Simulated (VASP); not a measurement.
# MnBr2 (P-3m1) in VASP: single point with PBEsol+U

Aim: the single point of MnBr2 with PBEsol+U.

Program: VASP 6.6.1. These are calculated values, not measurements. Logs are shortened: lines on timing, memory, paths and dates and some standing lists are left out, and cuts for length are marked.

## Step 1: The cell of the first run

Symmetry: P-3m1, No. 164, trigonal system. The conventional cell has a = 3.820 Å, b = 3.820 Å, c = 6.190 Å, α = 90.00°, β = 90.00°, γ = 120.00°. Mn (site symmetry -3m) has 6 Br at 2.69 Å within 3.6 Å. Within 3.6 Å of Br (site symmetry 3m) lie 3 Mn at 2.69 Å.

## Step 2: Single point, PBEsol+U, collinear spin, ferrimagnetic start

INCAR reads:

```
PREC = Accurate
ENCUT = 500
EDIFF = 1E-6
ISMEAR = 0
SIGMA = 0.05
LREAL = False
LASPH = True
NELM = 200
ALGO = Normal
ISIF = 2
LWAVE = False
LCHARG = True
ISPIN = 2
MAGMOM = 1.09 -3.11 -0.03 0.02 0.02 -0.03
LORBIT = 11
LMAXMIX = 4
LDAU = True
LDAUTYPE = 2
LDAUL = 2 -1
LDAUU = 4 0
LDAUJ = 0 0
LDAUPRINT = 1
GGA = PS
LELF = True
LVHAR = True
NBANDS = 40
GGA_COMPAT = False
```

KPOINTS reads:

```
Automatic mesh
0
Gamma
  7 7 2
```

POSCAR reads:

```
MnBr2
1.0
    3.8200014300      0.0000000000      0.0000000000
   -1.9100007100      3.3082182800      0.0000000000
    0.0000000000      0.0000000000     12.3800004800
Mn Br
2 4
Direct
    0.0000000000      0.0000000000      0.0000000000
    0.0000000000      0.0000000000      0.5000000000
    0.3333333333      0.6666666667      0.1250000000
    0.6666666667      0.3333333333      0.3750000000
    0.3333333333      0.6666666667      0.6250000000
    0.6666666667      0.3333333333      0.8750000000
```

Potentials or basis: VASP PAW PBE potentials, release 64 (Mn_pv, Br).

Started as:

```sh
$ cat potpaw_PBE.64/Mn_pv/POTCAR potpaw_PBE.64/Br/POTCAR > POTCAR
$ mpirun -np 1 vasp_std > vasp.out
```

OUTCAR:

```text
PREC = Accurate
   ENCUT = 500
   EDIFF = 1E-6
   ISMEAR = 0
   LREAL = False
   LASPH = True
   NELM = 200
   ISIF = 2
   ISPIN = 2
   LORBIT = 11
   GGA = PS

 ion  position               nearest neighbor table
   1  0.000  0.000  0.000-   3 2.69   6 2.69   3 2.69   6 2.69   6 2.69   3 2.69
   2  0.000  0.000  0.500-   4 2.69   5 2.69   5 2.69   4 2.69   4 2.69   5 2.69
   3  0.333  0.667  0.125-   1 2.69   1 2.69   1 2.69
   4  0.667  0.333  0.375-   2 2.69   2 2.69   2 2.69
   5  0.333  0.667  0.625-   2 2.69   2 2.69   2 2.69
   6  0.667  0.333  0.875-   1 2.69   1 2.69   1 2.69

  LATTYP: Found a hexagonal cell.
 ALAT       =     3.8200014300
 C/A-ratio  =     3.2408366088

  Lattice vectors:

 A1 = (   3.8200014300,   0.0000000000,   0.0000000000)
 A2 = (  -1.9100007100,   3.3082182800,   0.0000000000)
 A3 = (   0.0000000000,   0.0000000000,  12.3800004800)

Analysis of symmetry for initial positions (statically):
=====================================================================
 Subroutine PRICEL returns following result:

  LATTYP: Found a hexagonal cell.
 ALAT       =     3.8200014300
 C/A-ratio  =     1.6204183044

  Lattice vectors:

 A1 = (   3.8200014300,   0.0000000000,   0.0000000000)
 A2 = (  -1.9100007100,   3.3082182800,   0.0000000000)
 A3 = (   0.0000000000,   0.0000000000,   6.1900002400)

   2 primitive cells build up your supercell.

 Routine SETGRP: Setting up the symmetry group for a
 hexagonal supercell.

 Subroutine GETGRP returns: Found 12 space group operations
 (whereof 12 operations were pure point group operations)
 out of a pool of 24 trial point group operations.

The static configuration has the point symmetry D_3d.

Analysis of symmetry for dynamics (positions and initial velocities):
=====================================================================
 Subroutine PRICEL returns following result:

  LATTYP: Found a hexagonal cell.
 ALAT       =     3.8200014300
 C/A-ratio  =     1.6204183044

  Lattice vectors:

 A1 = (   3.8200014300,   0.0000000000,   0.0000000000)
 A2 = (  -1.9100007100,   3.3082182800,   0.0000000000)
 A3 = (   0.0000000000,   0.0000000000,   6.1900002400)

   2 primitive cells build up your supercell.

 Routine SETGRP: Setting up the symmetry group for a
 hexagonal supercell.

 Subroutine GETGRP returns: Found 12 space group operations
 (whereof 12 operations were pure point group operations)
 out of a pool of 24 trial point group operations.

The dynamic configuration has the point symmetry D_3d.

Analysis of structural, dynamic, and magnetic symmetry:
=====================================================================
 Subroutine PRICEL returns:
 Original cell was already a primitive cell.

 Routine SETGRP: Setting up the symmetry group for a
 hexagonal supercell.

 Subroutine GETGRP returns: Found 12 space group operations
 (whereof 12 operations were pure point group operations)
 out of a pool of 24 trial point group operations.

The overall configuration has the point symmetry D_3d.

 Subroutine INISYM returns: Found 12 space group operations
[... 163 lines left out ...]
  o =  0.0122  v =  0.0000  0.0000  0.0000  0.0000  0.0000  0.6183  0.3794 -0.0000  0.4513  0.5197      0.0000  0.0000  0.0000  0.0000  0.0000  0.0000  0.0000  0.0000  0.0000  0.0000
  o =  0.0727  v =  0.0000  0.0000  0.0000  0.0000  0.0000  0.3794  0.6183 -0.0000 -0.5197 -0.4513      0.0000  0.0000  0.0000  0.0000  0.0000  0.0000  0.0000  0.0000  0.0000  0.0000
  o =  0.0727  v =  0.0000  0.0000  0.0000  0.0000  0.0000 -0.4513  0.5197  0.0000  0.6183 -0.3794      0.0000  0.0000  0.0000  0.0000  0.0000  0.0000  0.0000  0.0000  0.0000  0.0000
  o =  0.9343  v = -0.5280  0.4375 -0.0000 -0.3678  0.6281  0.0000  0.0000  0.0000  0.0000  0.0000      0.0000  0.0000  0.0000  0.0000  0.0000  0.0000  0.0000  0.0000  0.0000  0.0000
  o =  0.9343  v = -0.6281 -0.3678 -0.0000 -0.4375 -0.5280  0.0000  0.0000  0.0000  0.0000  0.0000      0.0000  0.0000  0.0000  0.0000  0.0000  0.0000  0.0000  0.0000  0.0000  0.0000
  o =  0.9352  v =  0.0000  0.0000 -1.0000  0.0000  0.0000  0.0000  0.0000  0.0000  0.0000  0.0000      0.0000  0.0000  0.0000  0.0000  0.0000  0.0000  0.0000  0.0000  0.0000  0.0000
  o =  0.9601  v =  0.3678  0.6281 -0.0000 -0.5280 -0.4375  0.0000  0.0000  0.0000  0.0000  0.0000      0.0000  0.0000  0.0000  0.0000  0.0000  0.0000  0.0000  0.0000  0.0000  0.0000
  o =  0.9601  v = -0.4375  0.5280  0.0000  0.6281 -0.3678  0.0000  0.0000  0.0000  0.0000  0.0000      0.0000  0.0000  0.0000  0.0000  0.0000  0.0000  0.0000  0.0000  0.0000  0.0000

atom =   2  type =  1  l = 2

 onsite density matrix

spin component  1

  0.0332  0.0000 -0.0000 -0.0288 -0.0000
  0.0000  0.0517  0.0000  0.0000 -0.0288
 -0.0000  0.0000  0.0120  0.0000 -0.0000
 -0.0288  0.0000  0.0000  0.0517 -0.0000
 -0.0000 -0.0288 -0.0000 -0.0000  0.0332

spin component  2

  0.9427  0.0000 -0.0000 -0.0121 -0.0000
  0.0000  0.9517  0.0000  0.0000 -0.0121
 -0.0000  0.0000  0.9352  0.0000 -0.0000
 -0.0121  0.0000  0.0000  0.9517 -0.0000
 -0.0000 -0.0121 -0.0000 -0.0000  0.9427

 occupancies and eigenvectors

  o =  0.0120  v = -0.0000 -0.0000 -1.0000 -0.0000 -0.0000  0.0000  0.0000  0.0000  0.0000  0.0000      0.0000  0.0000  0.0000  0.0000  0.0000  0.0000  0.0000  0.0000  0.0000  0.0000
  o =  0.0122  v = -0.5197  0.4513  0.0000 -0.3794  0.6183  0.0000  0.0000  0.0000  0.0000  0.0000      0.0000  0.0000  0.0000  0.0000  0.0000  0.0000  0.0000  0.0000  0.0000  0.0000
  o =  0.0122  v = -0.6183 -0.3794  0.0000 -0.4513 -0.5197  0.0000  0.0000  0.0000  0.0000  0.0000      0.0000  0.0000  0.0000  0.0000  0.0000  0.0000  0.0000  0.0000  0.0000  0.0000
  o =  0.0727  v =  0.3794  0.6183 -0.0000 -0.5197 -0.4513  0.0000  0.0000  0.0000  0.0000  0.0000      0.0000  0.0000  0.0000  0.0000  0.0000  0.0000  0.0000  0.0000  0.0000  0.0000
  o =  0.0727  v = -0.4513  0.5197  0.0000  0.6183 -0.3794  0.0000  0.0000  0.0000  0.0000  0.0000      0.0000  0.0000  0.0000  0.0000  0.0000  0.0000  0.0000  0.0000  0.0000  0.0000
  o =  0.9342  v =  0.0000  0.0000  0.0000  0.0000  0.0000 -0.5279  0.4377 -0.0000 -0.3679  0.6280      0.0000  0.0000  0.0000  0.0000  0.0000  0.0000  0.0000  0.0000  0.0000  0.0000
  o =  0.9342  v =  0.0000  0.0000  0.0000  0.0000  0.0000 -0.6280 -0.3679 -0.0000 -0.4377 -0.5279      0.0000  0.0000  0.0000  0.0000  0.0000  0.0000  0.0000  0.0000  0.0000  0.0000
  o =  0.9352  v =  0.0000  0.0000  0.0000  0.0000  0.0000  0.0000  0.0000 -1.0000  0.0000  0.0000      0.0000  0.0000  0.0000  0.0000  0.0000  0.0000  0.0000  0.0000  0.0000  0.0000
  o =  0.9601  v =  0.0000  0.0000  0.0000  0.0000  0.0000  0.3679  0.6280 -0.0000 -0.5279 -0.4377      0.0000  0.0000  0.0000  0.0000  0.0000  0.0000  0.0000  0.0000  0.0000  0.0000
  o =  0.9601  v =  0.0000  0.0000  0.0000  0.0000  0.0000 -0.4377  0.5279  0.0000  0.6280 -0.3679      0.0000  0.0000  0.0000  0.0000  0.0000  0.0000  0.0000  0.0000  0.0000  0.0000

 number of electron      54.0000040 magnetization      -0.0002196

 Free energy of the ion-electron system (eV)
  ---------------------------------------------------
  ext. energy  EPLUGINS =         0.00000000
  ---------------------------------------------------
  free energy    TOTEN  =       -28.96390057 eV

  energy without entropy =      -28.96390057  energy(sigma->0) =      -28.96390057

 E-fermi :   1.8284     XC(G=0):  -9.1329

 val. band max:        1.5646663043   @ k =   0.0000   0.0000   0.5000
 cond. band min:       4.7859766610   @ k =   0.4286   0.0000   0.0000
 fundamental gap:      3.2213103567
 Fermi energy:         1.8284280955

 spin component 1

 k-point     1 :       0.0000    0.0000    0.0000
  band No.  band energies     occupation
      1     -47.8442      1.00000
      2     -47.8442      1.00000
      3     -47.8418      1.00000
      4     -42.9802      1.00000
      5     -42.9802      1.00000
      6     -42.9741      1.00000
[... 661 lines left out ...]
     38       9.5607      0.00000
     39      10.1888      0.00000
 Fermi energy:         1.8284280955

 spin component 2

 k-point     1 :       0.0000    0.0000    0.0000
  band No.  band energies     occupation
      1     -47.8447      1.00000
      2     -47.8447      1.00000
      3     -47.8424      1.00000
      4     -42.9797      1.00000
      5     -42.9797      1.00000
      6     -42.9735      1.00000
[... 661 lines left out ...]
     38       9.5608      0.00000
     39      10.1886      0.00000
 [bands above 39 left out]

------------------------ aborting loop because EDIFF is reached ----------------------------------------

  FORCE on cell =-STRESS in cart. coord.  units (eV):
  Direction    XX          YY          ZZ          XY          YZ          ZX
  --------------------------------------------------------------------------------------
  -------------------------------------------------------------------------------------
  Total        0.2287254      0.2287254     -0.1732899      0.0000000      0.0000000      0.0000000
  in kB        2.3423220      2.3423220     -1.7746202      0.0000000      0.0000000      0.0000000
  external PRESSURE =       0.9700080 kB  Pullay stress =       0.0000000 kB

 VOLUME and BASIS-vectors are now :
 -----------------------------------------------------------------------------
  energy-cutoff  :      500.00
  volume of cell :      156.45
      direct lattice vectors                 reciprocal lattice vectors
     3.820001430  0.000000000  0.000000000     0.261780007  0.151138757  0.000000000
    -1.910000710  3.308218280  0.000000000     0.000000000  0.302277515  0.000000000
     0.000000000  0.000000000 12.380000480     0.000000000  0.000000000  0.080775441

 POSITION                                       TOTAL-FORCE (eV/Angst)
 -----------------------------------------------------------------------------------
      0.00000      0.00000      0.00000        -0.000000      0.000000     -0.000000
      0.00000      0.00000      6.19000        -0.000000      0.000000     -0.000000
      0.00000      2.20548      1.54750         0.000000     -0.000000     -0.191684
      1.91000      1.10274      4.64250         0.000000     -0.000000      0.191714
      0.00000      2.20548      7.73750        -0.000000      0.000000     -0.191714
      1.91000      1.10274     10.83250        -0.000000      0.000000      0.191684
 -----------------------------------------------------------------------------------
    total drift:                               -0.000000     -0.000000      0.000000

  FREE ENERGIE OF THE ION-ELECTRON SYSTEM (eV)
  ---------------------------------------------------
  free  energy   TOTEN  =       -28.9639005700 eV

  energy  without entropy=      -28.9639005700  energy(sigma->0) =      -28.96390057

 total charge

# of ion       s       p       d       tot
------------------------------------------
    1        0.208   6.156   4.889  11.253
    2        0.208   6.156   4.889  11.253
    3        1.605   3.243   0.017   4.865
    4        1.605   3.243   0.017   4.865
    5        1.605   3.243   0.017   4.865
    6        1.605   3.243   0.017   4.865
--------------------------------------------------
tot          6.838  25.282   9.846  41.966

 magnetization (x)

# of ion       s       p       d       tot
------------------------------------------
    1        0.034   0.028   4.532   4.594
    2       -0.034  -0.028  -4.532  -4.594
    3        0.006   0.042   0.004   0.052
    4       -0.006  -0.042  -0.004  -0.052
    5       -0.006  -0.042  -0.004  -0.052
    6        0.006   0.042   0.004   0.052
--------------------------------------------------
tot          0.000   0.000   0.000   0.000
```

Run time: 4.1 min. Hardware: 1 thread of Intel Xeon (Emerald Rapids), shared host; peak memory 0.38 GiB.

Results:

* Free energy: -28.9639 eV
* Pressure: 0.1 GPa
* Largest force: 0.192 eV/Å
* Band gap on the k mesh: 3.22 eV
* Net moment: 0.00 μB per cell
* Site moments: Mn +4.59, -4.59; Br +0.05, -0.05 (each value once) μB
* Valence electrons inside the program's atomic spheres: Mn 11.25; Br 4.87

Forces on the atoms (eV/Å):
```
Mn   0.000  0.000  0.000
Mn   0.000  0.000  0.000
Br   0.000  0.000 -0.192
Br   0.000  0.000  0.192
Br   0.000  0.000 -0.192
Br   0.000  0.000  0.192
```

Stress tensor (GPa, compression positive):
```
 0.23  0.00  0.00
 0.00  0.23  0.00
 0.00  0.00 -0.18
```

Levels at points of the mesh, in eV from the valence-band top:
Spin up:
```csv
k point,band 23,band 24,band 25,band 26,band 27,band 28,band 29,band 30,band 31,band 32
"(0.00, 0.00, 0.00)",-0.69,-0.69,-0.57,0.00,0.00,3.56,3.84,3.85,3.85,4.63
"(0.00, 0.00, 0.50)",-0.82,-0.73,-0.73,0.00,0.00,3.81,3.85,3.85,4.02,4.63
```
Spin down:
| k point | band 23 | band 24 | band 25 | band 26 | band 27 | band 28 | band 29 | band 30 | band 31 | band 32 |
| --- | --- | --- | --- | --- | --- | --- | --- | --- | --- | --- |
| (0.00, 0.00, 0.00) | -0.69 | -0.69 | -0.57 | -0.01 | -0.01 | 3.56 | 3.84 | 3.85 | 3.85 | 4.63 |
| (0.00, 0.00, 0.50) | -0.82 | -0.73 | -0.73 | 0.00 | 0.00 | 3.81 | 3.85 | 3.85 | 4.02 | 4.63 |

Eigenvalues of the final occupation matrices:
| site | spin | trace | eigenvalues |
| --- | --- | --- | --- |
| site 1 d | 1 | 4.72 | 0.93 0.93 0.94 0.96 0.96 |
| site 1 d | 2 | 0.18 | 0.01 0.01 0.01 0.07 0.07 |
| site 2 d | 1 | 0.18 | 0.01 0.01 0.01 0.07 0.07 |
| site 2 d | 2 | 4.72 | 0.93 0.93 0.94 0.96 0.96 |

Caveat: the PAW data sets were made with another functional, which shifts forces and pressure a little; this functional lacks dispersion, which binds layers or chains, so the pressure and a relaxed spacing across them are unreliable.
